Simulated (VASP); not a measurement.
# InRh (R-3m) in VASP: notebook

InRh is run at these levels: PBEsol; tasks: single point.

Program: VASP 6.6.1. These are calculated values, not measurements. Logs are shortened: lines on timing, memory, paths and dates and some standing lists are left out, and cuts for length are marked.

## 1. The cell of the first run

Symmetry: R-3m, No. 166, trigonal system. The conventional cell has a = 5.695 Å, b = 5.695 Å, c = 3.487 Å, α = 90.00°, β = 90.00°, γ = 120.00°. Within 2.3 Å of In (site symmetry -3m) lie 2 Rh at 1.74 Å. Rh (site symmetry -3m) has 2 In at 1.74 Å within 2.3 Å.

## 2. Single point, PBEsol

INCAR reads:

```
  ALGO = Fast
  EDIFF = 1E-7
  ENCUT = 520
  GGA = PS
  ISIF = 2
  ISMEAR = 0
  LASPH = True
  LCHARG = False
  LREAL = False
  LWAVE = False
  NBANDS = 21
  NELM = 100
  PREC = Accurate
  SIGMA = 0.15
```

KPOINTS reads:

```
k-points
0
Gamma
  16 16 16
```

POSCAR reads:

```
InRh
1.0
    3.3555897296     -0.6711179459     -0.6711179459
   -0.6711179459      3.3555897296     -0.6711179459
   -0.6711179459     -0.6711179459      3.3555897296
In Rh
1 1
Direct
    0.5000000000      0.5000000000      0.5000000000
    0.0000000000      0.0000000000      0.0000000000
```

Potentials or basis: VASP PAW PBE potentials, release 64 (In_d, Rh_pv).

The run is started by

```console
$ cat potpaw_PBE.64/In_d/POTCAR potpaw_PBE.64/Rh_pv/POTCAR > POTCAR
$ mpirun -np 1 vasp_std > vasp.out
```

OUTCAR:

```text
EDIFF = 1E-7
   ENCUT = 520
   GGA = PS
   ISIF = 2
   ISMEAR = 0
   LASPH = True
   LREAL = False
   NELM = 100
   PREC = Accurate

 ion  position               nearest neighbor table
   1  0.500  0.500  0.500-   2 1.74   2 1.74   2 3.34   2 3.34   2 3.34   2 3.34   2 3.34   2 3.34

   2  0.000  0.000  0.000-   1 1.74   1 1.74   1 3.34   1 3.34   1 3.34   1 3.34   1 3.34   1 3.34

 -----------------------------------------------------------------------------
|                                                                             |
|           W    W    AA    RRRRR   N    N  II  N    N   GGGG   !!!           |
|           W    W   A  A   R    R  NN   N  II  NN   N  G    G  !!!           |
|           W    W  A    A  R    R  N N  N  II  N N  N  G       !!!           |
|           W WW W  AAAAAA  RRRRR   N  N N  II  N  N N  G  GGG   !            |
|           WW  WW  A    A  R   R   N   NN  II  N   NN  G    G                |
|           W    W  A    A  R    R  N    N  II  N    N   GGGG   !!!           |
|                                                                             |
|     The distance between some ions is very small. Please check the          |
|     nearest-neighbor list in the OUTCAR file.                               |
|     I HOPE YOU KNOW WHAT YOU ARE DOING!                                     |
|                                                                             |
 -----------------------------------------------------------------------------

  LATTYP: Found a body centered cubic cell.
 ALAT       =     4.0267076755

  Lattice vectors:

 A1 = (   3.3555897296,  -0.6711179459,  -0.6711179459)
 A2 = (  -0.6711179459,   3.3555897296,  -0.6711179459)
 A3 = (  -0.6711179459,  -0.6711179459,   3.3555897296)

Analysis of symmetry for initial positions (statically):
=====================================================================
 Subroutine PRICEL returns:
 Original cell was already a primitive cell.

 Routine SETGRP: Setting up the symmetry group for a
 body centered cubic supercell.

 Subroutine GETGRP returns: Found 12 space group operations
 (whereof 12 operations were pure point group operations)
 out of a pool of 48 trial point group operations.

The static configuration has the point symmetry D_3d.

Analysis of symmetry for dynamics (positions and initial velocities):
=====================================================================
 Subroutine PRICEL returns:
 Original cell was already a primitive cell.

 Routine SETGRP: Setting up the symmetry group for a
 body centered cubic supercell.

 Subroutine GETGRP returns: Found 12 space group operations
 (whereof 12 operations were pure point group operations)
 out of a pool of 48 trial point group operations.

The dynamic configuration has the point symmetry D_3d.

 Subroutine INISYM returns: Found 12 space group operations
 (whereof 12 operations are pure point group operations),
 and found     1 'primitive' translations

----------------------------------------------------------------------------------------

                                     Primitive cell

  volume of cell :      32.6453

  direct lattice vectors                    reciprocal lattice vectors
     3.355589730 -0.671117946 -0.671117946     0.331122456  0.082780614  0.082780614
    -0.671117946  3.355589730 -0.671117946     0.082780614  0.331122456  0.082780614
    -0.671117946 -0.671117946  3.355589730     0.082780614  0.082780614  0.331122456

  length of vectors
     3.487231141  3.487231141  3.487231141     0.351208401  0.351208401  0.351208401

  position of ions in fractional coordinates (direct lattice)
     0.500000000  0.500000000  0.500000000
     0.000000000  0.000000000  0.000000000

  ion indices of the primitive-cell ions
   primitive index   ion index
                 1           1
                 2           2

----------------------------------------------------------------------------------------

 KPOINTS: k-points

Automatic generation of k-mesh.
 Grid dimensions read from file:
 generate k-points for:   16   16   16

 Generating k-lattice:

  Cartesian coordinates                     Fractional coordinates (reciprocal lattice)
     0.020695153  0.005173788  0.005173788     0.062500000 -0.000000000 -0.000000000
     0.005173788  0.020695153  0.005173788    -0.000000000  0.062500000 -0.000000000
     0.005173788  0.005173788  0.020695153    -0.000000000 -0.000000000  0.062500000

  Length of vectors
     0.021950525  0.021950525  0.021950525

  Shift w.r.t. Gamma in fractional coordinates (k-lattice)
     0.000000000  0.000000000  0.000000000

 Subroutine IBZKPT returns following result:
 ===========================================

 Found    417 irreducible k-points:

 Following reciprocal coordinates:
            Coordinates               Weight
  0.000000  0.000000  0.000000      1.000000
  0.062500  0.000000  0.000000      6.000000
  0.062500  0.000000 -0.062500      6.000000
  0.125000  0.000000  0.000000      6.000000
  0.125000  0.000000 -0.125000      6.000000
  0.187500  0.000000  0.000000      6.000000
[... 16 lines left out ...]
  0.187500 -0.062500  0.000000     12.000000
  0.187500 -0.125000 -0.062500     12.000000
 [... further k-points ...]
   k-points           NKPTS =    417   k-points in BZ     NKDIM =    417   number of bands    NBANDS=     21
   number of dos      NEDOS =    301   number of ions     NIONS =      2
   total plane-waves  NPLWV =  21952
   dimension x,y,z NGX =    28 NGY =   28 NGZ =   28
   dimension x,y,z NGXF=    56 NGYF=   56 NGZF=   56
   ions per type =               1   1
   NGX,Y,Z   is equivalent  to a cutoff of  13.35, 13.35, 13.35 a.u.
   NGXF,Y,Z  is equivalent  to a cutoff of  26.70, 26.70, 26.70 a.u.
 SYSTEM =  unknown system
   PREC   = accura    normal or accurate (medium, high low for compatibility)
   ISTART =      0    job   : 0-new  1-cont  2-samecut
   ICHARG =      2    charge: 1-file 2-atom 10-const
   ISPIN  =      1    spin polarized calculation?
   LNONCOLLINEAR =      F non collinear calculations
   LSORBIT =      F    spin-orbit coupling
   LASPH  =      T    aspherical Exc in radial PAW
   ENCUT  =  520.0 eV  38.22 Ry    6.18 a.u.   6.48  6.48  6.48*2*pi/ulx,y,z
   NELM   =    100;   NELMIN=  2; NELMDL= -5     # of ELM steps
   EDIFF  = 0.1E-06   stopping-criterion for ELM
   LREAL  =      F    real-space projection
   EDIFFG = 0.1E-05   stopping-criterion for IOM
   NSW    =      0    number of steps for IOM
   IBRION =     -1    ionic relax: 0-MD 1-quasi-New 2-CG
   NFREE  =      0    steps in history (QN), initial steepest desc. (CG)
   ISIF   =      2    stress and relaxation
   ISYM   =      2    0-nonsym 1-usesym 2-fastsym
   POTIM  = 0.5000    time-step for ionic-motion
   TEBEG  =    0.0;   TEEND  =   0.0 temperature during run
   PSTRESS=    0.0 pullay stress
   NELECT =      28.0000    total number of electrons
   NUPDOWN=      -1.0000    fix difference up-down
   EMIN   =  10.00;   EMAX   =-10.00  energy-range for DOS
   EFERMI =   0.00;   METHOD = LEGACY
   ISMEAR =     0;   SIGMA  =   0.15  broadening in eV -4-tet -1-fermi 0-gaus
   EFERMI_NEDOS =   21; number of points for ismear=-14 and -15
   IALGO  =     68    algorithm
   IMIX   =      4    mixing-type and parameters
     AMIX     =   0.40;   BMIX     =  1.00
     AMIX_MAG =   1.60;   BMIX_MAG =  1.00
  volume/ion in A,a.u.               =      16.32       110.15
  Fermi-wavevector in a.u.,A,eV,Ry     =   1.555443  2.939361 32.917971  2.419403
  Thomas-Fermi vector in A             =   2.659383
   LORBIT       =      0    0 simple, 1 ext, 2 COOP (PROOUT), +10 PAW based schemes
   GGA     = PS    functional components
   LHFCALC =     F    Hartree Fock is set to
   AEXX    =    0.0000 exact exchange contribution
   IVDW    =     0    specifies the selected vdW correction
   LEPSILON=     F    determine dielectric tensor
   LRPA    =     F    only Hartree local field effects (RPA)
 non-spin polarized calculation
 RMM-DIIS sequential band-by-band and
 Gauss-broadening in eV      SIGMA  =   0.15
  energy-cutoff  :      520.00
  volume of cell :       32.65
 maximum number of plane-waves:       935
 NGX is ok and might be reduce to    28
   NGX = 13   NGY = 13   NGZ = 13

 number of electron      27.9999999 magnetization

 Free energy of the ion-electron system (eV)
  ---------------------------------------------------
  ext. energy  EPLUGINS =         0.00000000
  ---------------------------------------------------
  free energy    TOTEN  =         9.61536299 eV

  energy without entropy =        9.62619999  energy(sigma->0) =        9.62078149

 E-fermi :  11.1709     XC(G=0): -12.4552

 val. band max:       11.1589625916   @ k =  -0.3125  -0.1875  -0.3125
 cond. band min:      11.1750019409   @ k =   0.3125   0.4375   0.5000
 fundamental gap:      0.0160393493
 Fermi energy:        11.1708991933

 k-point     1 :       0.0000    0.0000    0.0000
  band No.  band energies     occupation
      1     -36.8035      2.00000
      2     -34.4882      2.00000
      3     -34.4882      2.00000
      4      -7.9308      2.00000
      5      -6.4978      2.00000
      6      -6.4978      2.00000
[... 13 lines left out ...]
     20      22.8751      0.00000
     21      24.7915      0.00000

 k-point     2 :       0.0625    0.0000    0.0000
  band No.  band energies     occupation
      1     -36.8511      2.00000
      2     -34.4918      2.00000
      3     -34.4910      2.00000
      4      -7.8045      2.00000
      5      -6.4517      2.00000
      6      -6.4512      2.00000
[... 13 lines left out ...]
     20      22.4299      0.00000
     21      25.2849      0.00000

 k-point     3 :       0.0625    0.0000   -0.0625
  band No.  band energies     occupation
      1     -36.8036      2.00000
      2     -34.4895      2.00000
      3     -34.4886      2.00000
      4      -7.9289      2.00000
      5      -6.4966      2.00000
      6      -6.4932      2.00000
[... 13 lines left out ...]
     20      22.7285      0.00000
     21      25.0330      0.00000
[... 457 lines left out ...]
 k-point    23 :       0.1875   -0.0625    0.0000
  band No.  band energies     occupation
      1     -36.9858      2.00000
      2     -34.5057      2.00000
      3     -34.4992      2.00000
      4      -7.4356      2.00000
      5      -6.3135      2.00000
      6      -6.3043      2.00000
[... 13 lines left out ...]
     20      22.6034      0.00000
     21      26.4543      0.00000

 k-point    24 :       0.1875   -0.1250   -0.0625
  band No.  band energies     occupation
      1     -36.8043      2.00000
      2     -34.4965      2.00000
      3     -34.4904      2.00000
      4      -7.9200      2.00000
      5      -6.4900      2.00000
      6      -6.4690      2.00000
[... 13 lines left out ...]
     20      22.8304      0.00000
     21      25.6840      0.00000

 [... further k-points ...]

------------------------ aborting loop because EDIFF is reached ----------------------------------------

  FORCE on cell =-STRESS in cart. coord.  units (eV):
  Direction    XX          YY          ZZ          XY          YZ          ZX
  --------------------------------------------------------------------------------------
  -------------------------------------------------------------------------------------
  Total       41.8842903     41.8842903     41.8842903     43.6032908     43.6032908     43.6032908
  in kB     2055.6133588   2055.6133588   2055.6133588   2139.9791270   2139.9791270   2139.9791270
  external PRESSURE =    2055.6133588 kB  Pullay stress =       0.0000000 kB

 VOLUME and BASIS-vectors are now :
 -----------------------------------------------------------------------------
  energy-cutoff  :      520.00
  volume of cell :       32.65
      direct lattice vectors                 reciprocal lattice vectors
     3.355589730 -0.671117946 -0.671117946     0.331122456  0.082780614  0.082780614
    -0.671117946  3.355589730 -0.671117946     0.082780614  0.331122456  0.082780614
    -0.671117946 -0.671117946  3.355589730     0.082780614  0.082780614  0.331122456

 POSITION                                       TOTAL-FORCE (eV/Angst)
 -----------------------------------------------------------------------------------
      1.00668      1.00668      1.00668         0.000000     -0.000000      0.000000
      0.00000      0.00000      0.00000        -0.000000      0.000000     -0.000000
 -----------------------------------------------------------------------------------
    total drift:                               -0.000000      0.000000      0.000000

  FREE ENERGIE OF THE ION-ELECTRON SYSTEM (eV)
  ---------------------------------------------------
  free  energy   TOTEN  =         9.6153629914 eV

  energy  without entropy=        9.6261999931  energy(sigma->0) =        9.62078149
```

It took 3.4 min on 1 thread of Intel Xeon 6975P-C (Granite Rapids), shared host; peak memory 0.39 GiB.

Results:

* Free energy: 9.6154 eV
* Pressure: 205.6 GPa
* Band gap on the k mesh: zero (bands 14 and 15 overlap by 0.98 eV)

Levels at points of the mesh, in eV from the Fermi level:
| k point | band 11 | band 12 | band 13 | band 14 | band 15 | band 16 | band 17 | band 18 |
| --- | --- | --- | --- | --- | --- | --- | --- | --- |
| (0.00, 0.00, 0.00) | -1.83 | -1.63 | -0.64 | -0.64 | 7.16 | 7.16 | 9.84 | 10.02 |
| (0.50, 0.00, 0.00) | -4.30 | -4.17 | -2.46 | -2.05 | -0.48 | 7.49 | 7.89 | 8.54 |
| (0.50, 0.00, 0.50) | -2.43 | -1.00 | -0.63 | -0.30 | 0.64 | 3.79 | 5.80 | 11.67 |
| (0.50, 0.50, 0.50) | -4.34 | -1.78 | -1.78 | -0.14 | 3.28 | 3.28 | 3.34 | 4.98 |

Caveat: atoms lie so close that the PAW spheres overlap strongly, which falsifies energies and pressures; the cell stands under pressure; the PAW data sets were made with another functional, which shifts forces and pressure a little; spin-orbit coupling is left out, which moves the levels of the heavy elements.

## 3. Single point, PBEsol

INCAR reads:

```
SYSTEM = InRh
PREC = Accurate
ENCUT = 520
EDIFF = 1E-6
ISMEAR = 0
SIGMA = 0.15
LREAL = .False.
LASPH = .True.
NELM = 80
ALGO = Fast
ISIF = 2
LWAVE = .False.
LCHARG = .True.
GGA = PS
LELF = .True.
LVHAR = .True.
NBANDS = 21
```

KPOINTS reads:

```
Automatic mesh
0
Gamma
  16 16 16
  0 0 0
```

POSCAR reads:

```
InRh
1.0
    3.2362000274     -0.3463092280     -0.3463092280
   -0.3463092280      3.2362000274     -0.3463092280
   -0.3463092280     -0.3463092280      3.2362000274
In Rh
1 1
Direct
    0.5000000000      0.5000000000      0.5000000000
    0.0000000000      0.0000000000      0.0000000000
```

Potentials or basis: VASP PAW PBE potentials, release 64 (In_d, Rh_pv).

The run is started by

```console
$ cat potpaw_PBE.64/In_d/POTCAR potpaw_PBE.64/Rh_pv/POTCAR > POTCAR
$ mpirun -np 1 vasp_std > vasp.out
```

It took 73 s on 1 thread of Intel Xeon 6975P-C (Granite Rapids), shared host; peak memory 0.37 GiB.

The run converged. Its results:

```
Free energy            : -9.0691 eV
Pressure               : 42.3 GPa
Band gap on the k mesh : zero (bands 14 and 15 overlap by 1.42 eV)
```

Stress tensor (GPa, compression positive):
```
42.29 55.59 55.59
55.59 42.29 55.59
55.59 55.59 42.29
```

Levels at points of the mesh, in eV from the Fermi level:
| k point | band 12 | band 13 | band 14 | band 15 | band 16 | band 17 |
| --- | --- | --- | --- | --- | --- | --- |
| (0.00, 0.00, 0.00) | -1.61 | -1.27 | -1.27 | 5.51 | 5.71 | 5.71 |
| (0.50, 0.00, 0.00) | -3.60 | -2.03 | -1.60 | -0.01 | 8.53 | 9.03 |
| (0.50, 0.50, 0.00) | -1.73 | -1.69 | -0.64 | 0.09 | 1.77 | 6.72 |
| (0.50, 0.50, 0.50) | -0.85 | -0.85 | -0.67 | 3.27 | 3.27 | 4.40 |

Caveat: the cell stands under pressure; the PAW data sets were made with another functional, which shifts forces and pressure a little; spin-orbit coupling is left out, which moves the levels of the heavy elements.

(Part 1 of 3 ends here.)
